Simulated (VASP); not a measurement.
# B16N16O (a cell with a defect) in VASP: single point with PBE

Aim: the single point of B16N16O (a cell with a defect) with PBE.

All numbers are computed with VASP 6.6.1; they aren't measurements. Logs are shortened: lines on timing, memory, paths and dates and some standing lists are left out, and cuts for length are marked.

## Step 1: The cell of the first run

The cell holds a defect, 33 atoms: a = 6.277 Å, b = 6.277 Å, c = 6.277 Å, α = 109.47°, β = 109.47°, γ = 109.47°.

## Step 2: Single point, PBE

Input file INCAR:

```
PREC = Accurate ; ENCUT = 520
EDIFF = 1E-6 ; ISMEAR = -1
SIGMA = 0.01 ; LREAL = Auto
LASPH = True ; NELM = 120
ALGO = Normal ; ISIF = 2
LWAVE = False ; LCHARG = False
GGA = PE ; NBANDS = 89
NELECT = 136.0 ; GGA_COMPAT = False
```

Input file KPOINTS:

```
Automatic mesh
0
Gamma
  1 1 1
  0.25 0.25 0.25
```

Input file POSCAR:

```
B16N16O
1.0
   -3.6241103800      3.6241103800     -3.6241103800
    3.6241103800      3.6241103800      3.6241103800
    3.6241103800     -3.6241103800     -3.6241103800
B N O
16 16 1
Direct
    0.0065296024      0.0093497428      0.0033179177
   -0.0073727059      0.2433459270      0.7537725714
    0.0101208286      0.5145607624      0.5152293402
    0.0014687742      0.7590618694      0.2600447837
    0.2530794882     -0.0034746458      0.7524645262
    0.2639595376      0.2608227678      0.5152318236
    0.3386417276      0.5894843909      0.3461653671
    0.2240613323      0.7315940250      0.0017384956
    0.4992924636      0.0034909257      0.4983467143
    0.5083559293      0.2524234651      0.2601191468
    0.4805630396      0.4751263950      0.0018167217
    0.5104572726      0.7612092930      0.6599674815
    0.7998075931      0.0505123964      0.2845543849
    0.7584855901      0.2572885211      0.0032825987
    0.7456138795      0.5036467736      0.7523519469
    0.7534694625      0.7500821484      0.4985604219
    0.0286192994      0.0224521307      0.2707827293
   -0.0205738767      0.2302242240     -0.0197444317
   -0.0168958706      0.4936139666      0.7515157416
    0.0086335671      0.7567629604      0.5072529000
    0.2583617500     -0.0026338878      0.0055848189
    0.2429557623      0.2339823877      0.7516063846
    0.2517733745      0.5024555847      0.5188790635
    0.2404351437      0.7588917587      0.2583265690
    0.5022491892      0.0171026800      0.7480405440
    0.5060401885      0.2591767086      0.5071485985
    0.5083511005      0.4915991273      0.2585721465
    0.4188827990      0.6699964254     -0.0131650240
    0.7533503988      0.0038810904      0.4911013500
    0.7715914271      0.2792729508      0.2706927762
    0.7463565445      0.5091581951      0.0055514314
    0.7663694559      0.7529518182      0.7478966466
    0.6185729089     -0.1311388038      0.0299038905
```

Potentials or basis: VASP PAW PBE potentials, release 64 (B, N, O).

Launch:

```
cat potpaw_PBE.64/B/POTCAR potpaw_PBE.64/N/POTCAR potpaw_PBE.64/O/POTCAR > POTCAR
mpirun -np 1 vasp_std > vasp.out
```

OUTCAR:

```text
PREC = Accurate
   ENCUT = 520
   EDIFF = 1E-6
   ISMEAR = -1
   LREAL = Auto
   LASPH = True
   NELM = 120
   ISIF = 2
   GGA = PE
   NELECT = 136.0

 ion  position               nearest neighbor table
   1  0.007  0.009  0.003-  18 1.50  32 1.58  21 1.60  17 1.61
   2  0.993  0.243  0.754-  18 1.48  29 1.56  22 1.60  19 1.60
   3  0.010  0.515  0.515-  30 1.50  23 1.54  20 1.54  19 1.59
   4  0.001  0.759  0.260-  24 1.50  20 1.54  17 1.58  31 1.59
   5  0.253  0.997  0.752-  22 1.51  20 1.53  25 1.54  21 1.58
   6  0.264  0.261  0.515-  17 1.50  23 1.54  26 1.54  22 1.59
   7  0.339  0.589  0.346-  23 1.54  24 1.55  27 1.55  12 1.61   9 2.15  16 2.16
   8  0.224  0.732  0.002-  28 1.42  24 1.53  19 1.53  21 1.60
   9  0.499  0.003  0.498-  25 1.53  24 1.56  26 1.57  29 1.61  12 2.10   7 2.15
  10  0.508  0.252  0.260-  27 1.50  26 1.54  30 1.58  21 1.59
  11  0.481  0.475  0.002-  28 1.42  27 1.53  22 1.53  31 1.60
  12  0.510  0.761  0.660-  25 1.54  32 1.54  23 1.54   7 1.61  33 1.98   9 2.10  16 2.10
  13  0.800  0.051  0.285-  33 1.36  29 1.52  17 1.53  30 1.53
  14  0.758  0.257  0.003-  18 1.50  25 1.58  31 1.60  30 1.61
  15  0.746  0.504  0.752-  19 1.51  26 1.53  32 1.54  31 1.58
  16  0.753  0.750  0.499-  32 1.53  27 1.56  20 1.57  29 1.61  12 2.10   7 2.16
  17  0.029  0.022  0.271-   6 1.50  13 1.53   4 1.58   1 1.61
  18  0.979  0.230  0.980-   2 1.48   1 1.50  14 1.50
  19  0.983  0.494  0.752-  15 1.51   8 1.53   3 1.59   2 1.60
  20  0.009  0.757  0.507-   5 1.53   3 1.54   4 1.54  16 1.57
  21  0.258  0.997  0.006-   5 1.58  10 1.59   8 1.60   1 1.60
  22  0.243  0.234  0.752-   5 1.51  11 1.53   6 1.59   2 1.60
  23  0.252  0.502  0.519-   7 1.54   3 1.54   6 1.54  12 1.54
  24  0.240  0.759  0.258-   4 1.50   8 1.53   7 1.55   9 1.56
  25  0.502  0.017  0.748-   9 1.53   5 1.54  12 1.54  14 1.58
  26  0.506  0.259  0.507-  15 1.53   6 1.54  10 1.54   9 1.57
  27  0.508  0.492  0.259-  10 1.50  11 1.53   7 1.55  16 1.56
  28  0.419  0.670  0.987-  33 1.31   8 1.42  11 1.42
  29  0.753  0.004  0.491-  13 1.52   2 1.56  16 1.61   9 1.61
  30  0.772  0.279  0.271-   3 1.50  13 1.53  10 1.58  14 1.61
  31  0.746  0.509  0.006-  15 1.58   4 1.59  11 1.60  14 1.60
  32  0.766  0.753  0.748-  16 1.53  15 1.54  12 1.54   1 1.58
  33  0.619  0.869  0.030-  28 1.31  13 1.36  12 1.98

  LATTYP: Found a body centered cubic cell.
 ALAT       =     7.2482207600

  Lattice vectors:

 A1 = (  -3.6241103800,   3.6241103800,  -3.6241103800)
 A2 = (   3.6241103800,   3.6241103800,   3.6241103800)
 A3 = (   3.6241103800,  -3.6241103800,  -3.6241103800)

Analysis of symmetry for initial positions (statically):
=====================================================================
 Subroutine PRICEL returns:
 Original cell was already a primitive cell.

 Routine SETGRP: Setting up the symmetry group for a
 body centered cubic supercell.

 Subroutine GETGRP returns: Found  1 space group operations
 (whereof  1 operations were pure point group operations)
 out of a pool of 48 trial point group operations.

The static configuration has the point symmetry C_1 .

Analysis of symmetry for dynamics (positions and initial velocities):
=====================================================================
 Subroutine PRICEL returns:
 Original cell was already a primitive cell.

 Routine SETGRP: Setting up the symmetry group for a
 body centered cubic supercell.

 Subroutine GETGRP returns: Found  1 space group operations
 (whereof  1 operations were pure point group operations)
 out of a pool of 48 trial point group operations.

The dynamic configuration has the point symmetry C_1 .

 Subroutine INISYM returns: Found  1 space group operations
 (whereof  1 operations are pure point group operations),
 and found     1 'primitive' translations

----------------------------------------------------------------------------------------

                                     Primitive cell

  volume of cell :     190.3988

  direct lattice vectors                    reciprocal lattice vectors
    -3.624110380  3.624110380 -3.624110380     0.000000000  0.137964893 -0.137964893
     3.624110380  3.624110380  3.624110380     0.137964893  0.137964893  0.000000000
     3.624110380 -3.624110380 -3.624110380     0.137964893  0.000000000 -0.137964893

  length of vectors
     6.277143310  6.277143310  6.277143310     0.195111823  0.195111823  0.195111823

  position of ions in fractional coordinates (direct lattice)
     0.006529602  0.009349743  0.003317918
     0.992627294  0.243345927  0.753772571
     0.010120829  0.514560762  0.515229340
     0.001468774  0.759061869  0.260044784
     0.253079488  0.996525354  0.752464526
     0.263959538  0.260822768  0.515231824
[... 25 lines left out ...]
     0.766369456  0.752951818  0.747896647
     0.618572909  0.868861196  0.029903891

  ion indices of the primitive-cell ions
   primitive index   ion index
                 1           1
                 2           2
                 3           3
                 4           4
                 5           5
                 6           6
[... 25 lines left out ...]
                32          32
                33          33

----------------------------------------------------------------------------------------

 KPOINTS: Automatic mesh

Automatic generation of k-mesh.
 Grid dimensions read from file:
 generate k-points for:    1    1    1

 Generating k-lattice:

  Cartesian coordinates                     Fractional coordinates (reciprocal lattice)
     0.000000000  0.137964893 -0.137964893     1.000000000  0.000000000  0.000000000
     0.137964893  0.137964893  0.000000000     0.000000000  1.000000000  0.000000000
     0.137964893  0.000000000 -0.137964893     0.000000000  0.000000000  1.000000000

  Length of vectors
     0.195111823  0.195111823  0.195111823

  Shift w.r.t. Gamma in fractional coordinates (k-lattice)
     0.250000000  0.250000000  0.250000000

 Subroutine IBZKPT returns following result:
 ===========================================

 Found      1 irreducible k-points:

 Following reciprocal coordinates:
            Coordinates               Weight
  0.250000  0.250000  0.250000      2.000000
   k-points           NKPTS =      1   k-points in BZ     NKDIM =      1   number of bands    NBANDS=     89
   number of dos      NEDOS =    301   number of ions     NIONS =     33
   total plane-waves  NPLWV = 110592
   dimension x,y,z NGX =    48 NGY =   48 NGZ =   48
   dimension x,y,z NGXF=    96 NGYF=   96 NGZF=   96
   ions per type =              16  16   1
   NGX,Y,Z   is equivalent  to a cutoff of  12.71, 12.71, 12.71 a.u.
   NGXF,Y,Z  is equivalent  to a cutoff of  25.42, 25.42, 25.42 a.u.
 SYSTEM =  unknown system
   PREC   = accura    normal or accurate (medium, high low for compatibility)
   ISTART =      0    job   : 0-new  1-cont  2-samecut
   ICHARG =      2    charge: 1-file 2-atom 10-const
   ISPIN  =      1    spin polarized calculation?
   LNONCOLLINEAR =      F non collinear calculations
   LSORBIT =      F    spin-orbit coupling
   LASPH  =      T    aspherical Exc in radial PAW
   ENCUT  =  520.0 eV  38.22 Ry    6.18 a.u.  11.67 11.67 11.67*2*pi/ulx,y,z
   NELM   =    120;   NELMIN=  2; NELMDL= -5     # of ELM steps
   EDIFF  = 0.1E-05   stopping-criterion for ELM
   LREAL  =      T    real-space projection
   EDIFFG = 0.1E-04   stopping-criterion for IOM
   NSW    =      0    number of steps for IOM
[... 5 lines left out ...]
   TEBEG  =    0.0;   TEEND  =   0.0 temperature during run
   PSTRESS=    0.0 pullay stress
   NELECT =     136.0000    total number of electrons
   NUPDOWN=      -1.0000    fix difference up-down
   EMIN   =  10.00;   EMAX   =-10.00  energy-range for DOS
   EFERMI =   0.00;   METHOD = LEGACY
   ISMEAR =    -1;   SIGMA  =   0.01  broadening in eV -4-tet -1-fermi 0-gaus
   EFERMI_NEDOS =   21; number of points for ismear=-14 and -15
   IALGO  =     38    algorithm
   IMIX   =      4    mixing-type and parameters
     AMIX     =   0.40;   BMIX     =  1.00
     AMIX_MAG =   1.60;   BMIX_MAG =  1.00
  volume/ion in A,a.u.               =       5.77        38.94
  Fermi-wavevector in a.u.,A,eV,Ry     =   1.463411  2.765446 29.137862  2.141572
  Thomas-Fermi vector in A             =   2.579509
   LORBIT       =      0    0 simple, 1 ext, 2 COOP (PROOUT), +10 PAW based schemes
   GGA     = PE    functional components
   LHFCALC =     F    Hartree Fock is set to
   AEXX    =    0.0000 exact exchange contribution
   IVDW    =     0    specifies the selected vdW correction
   LEPSILON=     F    determine dielectric tensor
   LRPA    =     F    only Hartree local field effects (RPA)
 non-spin polarized calculation
  energy-cutoff  :      520.00
  volume of cell :      190.40
 maximum number of plane-waves:      5072
 NGX is ok and might be reduce to    48
   NGX = 23   NGY = 23   NGZ = 23

 number of electron     136.0000006 magnetization

 Free energy of the ion-electron system (eV)
  ---------------------------------------------------
  ext. energy  EPLUGINS =         0.00000000
  ---------------------------------------------------
  free energy    TOTEN  =      -252.48596896 eV

  energy without entropy =     -252.48596896  energy(sigma->0) =     -252.48596896

 E-fermi :  10.1747     XC(G=0): -13.0168

 val. band max:        9.9369849197   @ k =   0.2500   0.2500   0.2500
 cond. band min:      14.1653964669   @ k =   0.2500   0.2500   0.2500
 fundamental gap:      4.2284115472
 Fermi energy:        10.1746799898

 k-point     1 :       0.2500    0.2500    0.2500
  band No.  band energies     occupation
      1     -15.2369      2.00000
      2     -11.7118      2.00000
      3     -11.6310      2.00000
      4     -11.3141      2.00000
      5     -10.3818      2.00000
      6      -8.6244      2.00000
[... 72 lines left out ...]
     79      16.0627      0.00000
     80      16.7182      0.00000
 [bands above 80 left out]

------------------------ aborting loop because EDIFF is reached ----------------------------------------

  FORCE on cell =-STRESS in cart. coord.  units (eV):
  Direction    XX          YY          ZZ          XY          YZ          ZX
  --------------------------------------------------------------------------------------
  -------------------------------------------------------------------------------------
  Total       51.7239777     73.6831964     51.6886869      6.4533681     -6.5890610     -9.0992097
  in kB      435.2494766    620.0329915    434.9525095     54.3041200    -55.4459550    -76.5684780
  external PRESSURE =     496.7449925 kB  Pullay stress =       0.0000000 kB

 VOLUME and BASIS-vectors are now :
 -----------------------------------------------------------------------------
  energy-cutoff  :      520.00
  volume of cell :      190.40
      direct lattice vectors                 reciprocal lattice vectors
    -3.624110380  3.624110380 -3.624110380     0.000000000  0.137964893 -0.137964893
     3.624110380  3.624110380  3.624110380     0.137964893  0.137964893  0.000000000
     3.624110380 -3.624110380 -3.624110380     0.137964893  0.000000000 -0.137964893

 POSITION                                       TOTAL-FORCE (eV/Angst)
 -----------------------------------------------------------------------------------
      0.02225      0.04552     -0.00180        -0.008440     -0.016201     -0.019283
      0.01628      1.74755     -5.44723         0.010876      0.036645     -0.006369
      3.69539      0.03426     -0.03910         0.005867      0.001718     -0.012720
      3.68803      1.81382      1.80317        -0.003499     -0.007059      0.017639
      5.42134      1.80169     -0.03268         0.002353     -0.003673     -0.009313
      1.85589      0.03461     -1.87863         0.017406      0.002188     -0.003062
[... 25 lines left out ...]
      2.66183      2.79573     -2.75909        -0.000061      0.007269     -0.007422
      1.01545      5.28225      0.79870        -0.061064      0.190975      0.079374
 -----------------------------------------------------------------------------------
    total drift:                               -0.002330      0.002767      0.002486

  FREE ENERGIE OF THE ION-ELECTRON SYSTEM (eV)
  ---------------------------------------------------
  free  energy   TOTEN  =      -252.4859689639 eV

  energy  without entropy=     -252.4859689638  energy(sigma->0) =     -252.48596896
```

Wall time 2.4 min (1 thread of Intel Xeon 8259CL, shared host); peak memory 0.33 GiB.

What came out:

| Item | Value |
| --- | --- |
| Free energy | -252.4860 eV |
| Largest force | 0.216 eV/Å |

Forces in eV/Å, atoms in the order of the input:
```
B   -0.008 -0.016 -0.019
B    0.011  0.037 -0.006
B    0.006  0.002 -0.013
B   -0.003 -0.007  0.018
B    0.002 -0.004 -0.009
B    0.017  0.002 -0.003
B   -0.074 -0.037  0.067
B    0.014  0.012 -0.005
B    0.001  0.025 -0.004
B   -0.022 -0.016 -0.002
B   -0.009  0.006 -0.021
B    0.060 -0.008 -0.057
B    0.019  0.031 -0.024
B    0.020 -0.016  0.006
B    0.013  0.003 -0.002
B    0.005  0.026  0.028
N   -0.028 -0.012  0.016
N    0.018  0.021 -0.019
N   -0.017  0.017 -0.014
N    0.001 -0.004  0.013
N   -0.005 -0.004 -0.006
N    0.012  0.012  0.022
N   -0.003 -0.012  0.006
N   -0.006 -0.007 -0.007
N    0.014  0.006  0.004
N   -0.004 -0.005  0.000
N   -0.004 -0.022  0.006
N    0.017 -0.200 -0.058
N    0.028 -0.016 -0.013
N   -0.015 -0.013  0.024
N    0.002  0.002  0.000
N    0.000  0.007 -0.007
O   -0.061  0.191  0.079
```

Caveat: the k points lie up to 1.23 Å⁻¹ apart, too coarse for converged energies, forces and pressures; the cell carries a net charge on a neutralising background, which shifts energy and pressure; the cell is charged against a uniform background, so pressure and absolute levels hang on convention.
